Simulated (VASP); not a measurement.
Set up this calculation in VASP 6.6.1, as the native input.

```yaml
Task: relaxation of cell and atoms
Functional: RPBE
Potentials_or_basis: VASP PAW PBE potentials, release 64 (Si)
Cutoff: 600 eV
k_mesh: 13 × 13 × 13
Occupations: fermi-dirac, width 0.05 eV
Spin: no spin polarisation
Dipole_correction: no
Further_INCAR_settings: ALGO = Normal; EDIFF = 1e-06; IBRION = 2; EDIFFG = -0.01; NSW = 60; ISIF = 3
```

The structure of Si lies in POSCAR:

```
Si
1.0
   -1.6269149300      1.6269149300      1.3203298500
    1.6269149300     -1.6269149300      1.3203298500
    1.6269149300      1.6269149300     -1.3203298500
Si
1
Direct
    0.0000000000      0.0000000000      0.0000000000
```

The input as run:

INCAR

```
  PREC = Accurate
  ENCUT = 600
  EDIFF = 1E-6
  ISMEAR = -1
  SIGMA = 0.05
  LREAL = False
  LASPH = True
  NELM = 100
  ALGO = Normal
  ISIF = 3
  LWAVE = False
  LCHARG = False
  GGA = RP
  IBRION = 2
  NSW = 60
  EDIFFG = -0.01
```

KPOINTS

```
Automatic mesh
0
Gamma
  13 13 13
```

Potentials or basis: VASP PAW PBE potentials, release 64 (Si).

Run with:

```bash
$ cat potpaw_PBE.64/Si/POTCAR > POTCAR
$ mpirun -np 1 vasp_std > vasp.out
```

Results of the run:

| Quantity | Value |
| --- | --- |
| Relaxed volume | 14.62 Å³/atom |
| Relaxed cell | a = 2.703 Å, b = 2.703 Å, c = 2.703 Å, α = 103.44°, β = 103.44°, γ = 122.36° |
| Space group after relaxing (to 0.05 Å) | I4/mmm (No. 139) |
| Energy gained by relaxing | 16.1 meV/atom |
| Ionic steps | 8 |
| Pressure after relaxing | 0.0 GPa |
| Band gap on the k mesh | zero (band 2 reaches 19.20 eV, above the bottom of band 3 at 6.74 eV) |

Caveat: the PAW data sets were made with another functional, which shifts forces and pressure a little.

Run time: 35 s on 1 thread of Intel(R) Xeon(R) 6975P-C (Granite Rapids) (shared host), peak memory 0.15 GiB.
